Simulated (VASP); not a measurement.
# LaSb (Fm-3m) in VASP: single point with PBEsol

Aim: the single point of LaSb with PBEsol.

Everything below comes from runs of VASP 6.6.1. Logs are shortened: lines on timing, memory, paths and dates and some standing lists are left out, and cuts for length are marked.

## (1) Starting point

The structure is cubic, space group Fm-3m (No. 225). The conventional cell has a = 6.490 Å, b = 6.490 Å, c = 6.490 Å, α = 90.00°, β = 90.00°, γ = 90.00°. La (site symmetry m-3m) is surrounded by 6 Sb at 3.25 Å. Sb (site symmetry m-3m) is surrounded by 6 La at 3.25 Å.

## (2) Single point, PBEsol

Contents of INCAR:

```
SYSTEM = LaSb
PREC = Accurate
ENCUT = 520
EDIFF = 1E-6
ISMEAR = -1
SIGMA = 0.1
LREAL = .FALSE.
LASPH = .TRUE.
NELM = 60
ALGO = Normal
ISIF = 2
LWAVE = .FALSE.
LCHARG = .FALSE.
GGA = PS
NBANDS = 15
```

Contents of KPOINTS:

```
Automatic mesh
0
G
  4 4 4
  0 0 0
```

Contents of POSCAR:

```
LaSb
1.0
    0.0000000000      3.2450000000      3.2450000000
    3.2450000000      0.0000000000      3.2450000000
    3.2450000000      3.2450000000      0.0000000000
La Sb
1 1
Direct
    0.0000000000      0.0000000000      0.0000000000
    0.5000000000      0.5000000000      0.5000000000
```

Potentials or basis: VASP PAW PBE potentials, release 64 (La, Sb).

Started as:

```
$ cat potpaw_PBE.64/La/POTCAR potpaw_PBE.64/Sb/POTCAR > POTCAR
$ mpirun -np 1 vasp_std > vasp.out
```

OUTCAR:

```text
SYSTEM = LaSb
   PREC = Accurate
   ENCUT = 520
   EDIFF = 1E-6
   ISMEAR = -1
   LREAL = .FALSE.
   LASPH = .TRUE.
   NELM = 60
   ISIF = 2
   GGA = PS

 ion  position               nearest neighbor table
   1  0.000  0.000  0.000-   2 3.25   2 3.25   2 3.25   2 3.25   2 3.25   2 3.25
   2  0.500  0.500  0.500-   1 3.25   1 3.25   1 3.25   1 3.25   1 3.25   1 3.25

  LATTYP: Found a face centered cubic cell.
 ALAT       =     6.4900000000

  Lattice vectors:

 A1 = (   0.0000000000,   3.2450000000,   3.2450000000)
 A2 = (   3.2450000000,   0.0000000000,   3.2450000000)
 A3 = (   3.2450000000,   3.2450000000,   0.0000000000)

Analysis of symmetry for initial positions (statically):
=====================================================================
 Subroutine PRICEL returns:
 Original cell was already a primitive cell.

 Routine SETGRP: Setting up the symmetry group for a
 face centered cubic supercell.

 Subroutine GETGRP returns: Found 48 space group operations
 (whereof 48 operations were pure point group operations)
 out of a pool of 48 trial point group operations.

The static configuration has the point symmetry O_h .

Analysis of symmetry for dynamics (positions and initial velocities):
=====================================================================
 Subroutine PRICEL returns:
 Original cell was already a primitive cell.

 Routine SETGRP: Setting up the symmetry group for a
 face centered cubic supercell.

 Subroutine GETGRP returns: Found 48 space group operations
 (whereof 48 operations were pure point group operations)
 out of a pool of 48 trial point group operations.

The dynamic configuration has the point symmetry O_h .

 Subroutine INISYM returns: Found 48 space group operations
 (whereof 48 operations are pure point group operations),
 and found     1 'primitive' translations

----------------------------------------------------------------------------------------

                                     Primitive cell

  volume of cell :      68.3399

  direct lattice vectors                    reciprocal lattice vectors
     0.000000000  3.245000000  3.245000000    -0.154083205  0.154083205  0.154083205
     3.245000000  0.000000000  3.245000000     0.154083205 -0.154083205  0.154083205
     3.245000000  3.245000000  0.000000000     0.154083205  0.154083205 -0.154083205

  length of vectors
     4.589123010  4.589123010  4.589123010     0.266879940  0.266879940  0.266879940

  position of ions in fractional coordinates (direct lattice)
     0.000000000  0.000000000  0.000000000
     0.500000000  0.500000000  0.500000000
[... 72 lines left out ...]
   NUPDOWN=      -1.0000    fix difference up-down
   EMIN   =  10.00;   EMAX   =-10.00  energy-range for DOS
   EFERMI =   0.00;   METHOD = LEGACY
   ISMEAR =    -1;   SIGMA  =   0.10  broadening in eV -4-tet -1-fermi 0-gaus
   EFERMI_NEDOS =   21; number of points for ismear=-14 and -15
   IALGO  =     38    algorithm
   IMIX   =      4    mixing-type and parameters
     AMIX     =   0.40;   BMIX     =  1.00
     AMIX_MAG =   1.60;   BMIX_MAG =  1.00
  volume/ion in A,a.u.               =      34.17       230.59
  Fermi-wavevector in a.u.,A,eV,Ry     =   1.008998  1.906729 13.851767  1.018076
  Thomas-Fermi vector in A             =   2.141899
   LORBIT       =      0    0 simple, 1 ext, 2 COOP (PROOUT), +10 PAW based schemes
   GGA     = PS    functional components
   LHFCALC =     F    Hartree Fock is set to
   AEXX    =    0.0000 exact exchange contribution
   IVDW    =     0    specifies the selected vdW correction
   LEPSILON=     F    determine dielectric tensor
   LRPA    =     F    only Hartree local field effects (RPA)
 non-spin polarized calculation
  energy-cutoff  :      520.00
  volume of cell :       68.34
 maximum number of plane-waves:      1856
 NGX is ok and might be reduce to    36
   NGX = 17   NGY = 17   NGZ = 17

 number of electron      15.9999999 magnetization

 Free energy of the ion-electron system (eV)
  ---------------------------------------------------
  ext. energy  EPLUGINS =         0.00000000
  ---------------------------------------------------
  free energy    TOTEN  =       -12.37523717 eV

  energy without entropy =      -12.35663449  energy(sigma->0) =      -12.36593583

 E-fermi :   6.5978     XC(G=0):  -9.5316

 val. band max:        6.3021603714   @ k =   0.5000   0.5000   0.0000
 cond. band min:       6.8037436376   @ k =   0.0000   0.0000   0.0000
 fundamental gap:      0.5015832663
 Fermi energy:         6.5978449794

 k-point     1 :       0.0000    0.0000    0.0000
  band No.  band energies     occupation
      1     -25.9123      2.00000
      2      -9.5324      2.00000
      3      -9.5324      2.00000
      4      -9.5324      2.00000
      5      -2.3802      2.00000
      6       6.8037      0.22629
      7       6.8037      0.22629
      8       6.8037      0.22629
      9       7.8157      0.00001
     10       7.8157      0.00001
     11       7.8157      0.00001
     12       8.5387      0.00000
     13       8.5387      0.00000
     14       8.6099      0.00000
[... 113 lines left out ...]
      2      -9.7074      2.00000
      3      -9.7074      2.00000
      4      -9.6500      2.00000
      5      -1.5090      2.00000
      6       4.8078      2.00000
      7       5.1633      2.00000
      8       5.1633      2.00000
      9       8.3373      0.00000
     10       8.3373      0.00000
     11       8.8441      0.00000
     12       8.8441      0.00000
     13       8.9038      0.00000
     14       8.9709      0.00000
     15       8.9843      0.00000

------------------------ aborting loop because EDIFF is reached ----------------------------------------

  FORCE on cell =-STRESS in cart. coord.  units (eV):
  Direction    XX          YY          ZZ          XY          YZ          ZX
  --------------------------------------------------------------------------------------
  -------------------------------------------------------------------------------------
  Total       -0.3582062     -0.3582062     -0.3582062     -0.0000000     -0.0000000      0.0000000
  in kB       -8.3978774     -8.3978774     -8.3978774     -0.0000000     -0.0000000      0.0000000
  external PRESSURE =      -8.3978774 kB  Pullay stress =       0.0000000 kB

 VOLUME and BASIS-vectors are now :
 -----------------------------------------------------------------------------
  energy-cutoff  :      520.00
  volume of cell :       68.34
      direct lattice vectors                 reciprocal lattice vectors
     0.000000000  3.245000000  3.245000000    -0.154083205  0.154083205  0.154083205
     3.245000000  0.000000000  3.245000000     0.154083205 -0.154083205  0.154083205
     3.245000000  3.245000000  0.000000000     0.154083205  0.154083205 -0.154083205

 POSITION                                       TOTAL-FORCE (eV/Angst)
 -----------------------------------------------------------------------------------
      0.00000      0.00000      0.00000        -0.000000     -0.000000      0.000000
      3.24500      3.24500      3.24500         0.000000      0.000000     -0.000000
 -----------------------------------------------------------------------------------
    total drift:                                0.000000      0.000000      0.000000

  FREE ENERGIE OF THE ION-ELECTRON SYSTEM (eV)
  ---------------------------------------------------
  free  energy   TOTEN  =       -12.3752371673 eV

  energy  without entropy=      -12.3566344900  energy(sigma->0) =      -12.36593583
```

OSZICAR:

```text
N       E                     dE             d eps       ncg     rms          rms(c)
DAV:   1     0.134800761319E+03    0.13480E+03   -0.55563E+03   240   0.124E+03
DAV:   2     0.319488109097E+01   -0.13161E+03   -0.11973E+03   304   0.182E+02
DAV:   3    -0.113237887431E+02   -0.14519E+02   -0.14196E+02   313   0.115E+02
DAV:   4    -0.124371258084E+02   -0.11133E+01   -0.11090E+01   437   0.228E+01
DAV:   5    -0.124612443106E+02   -0.24119E-01   -0.24108E-01   304   0.349E+00    0.333E+00
DAV:   6    -0.123868476745E+02    0.74397E-01   -0.17716E-01   380   0.206E+00    0.212E+00
DAV:   7    -0.123722878850E+02    0.14560E-01   -0.63011E-02   371   0.156E+00    0.659E-01
DAV:   8    -0.123742669151E+02   -0.19790E-02   -0.12253E-02   379   0.929E-01    0.134E-01
DAV:   9    -0.123749129582E+02   -0.64604E-03   -0.33082E-03   404   0.408E-01    0.806E-02
DAV:  10    -0.123751044940E+02   -0.19154E-03   -0.56987E-04   432   0.147E-01    0.467E-02
DAV:  11    -0.123752261786E+02   -0.12168E-03   -0.69816E-04   353   0.177E-01    0.944E-03
DAV:  12    -0.123752266085E+02   -0.42986E-06   -0.77890E-05   449   0.701E-02    0.162E-02
DAV:  13    -0.123752357817E+02   -0.91732E-05   -0.37157E-05   370   0.431E-02    0.554E-03
DAV:  14    -0.123752372595E+02   -0.14778E-05   -0.10729E-05   336   0.201E-02    0.231E-03
DAV:  15    -0.123752371673E+02    0.92205E-07   -0.23436E-07   148   0.433E-03
   1 F= -.12375237E+02 E0= -.12365936E+02  d E =-.186027E-01
```

stdout:

```text
POSCAR found type information on POSCAR LaSb
 POSCAR found :  2 types and       2 ions
 scaLAPACK will be used
 -----------------------------------------------------------------------------
|                                                                             |
|                                                                             |
|     You enforced a specific xc type in the INCAR file but a different       |
|     I HOPE YOU KNOW WHAT YOU ARE DOING!                                     |
|                                                                             |
 -----------------------------------------------------------------------------

 LDA part: xc-table for (Slater+PW92), standard interpolation
 POSCAR, INCAR and KPOINTS ok, starting setup
 FFT: planning ... GRIDC
 FFT: planning ... GRID_SOFT
 FFT: planning ... GRID
 WAVECAR not read
 entering main loop
```

Wall time 27 s (1 thread of Intel Xeon Platinum 8259CL at 2.50GHz (Skylake/Cascade Lake), shared host); peak memory 0.21 GiB.

Results:

```
Free energy            : -12.3752 eV
Pressure               : -0.8 GPa
Band gap on the k mesh : none (metal or under the smearing width)
```

Caveat: the k mesh is coarse (spacing up to 0.42 Å⁻¹), so the values aren't converged; the PAW data sets were made with another functional, which shifts forces and pressure a little.
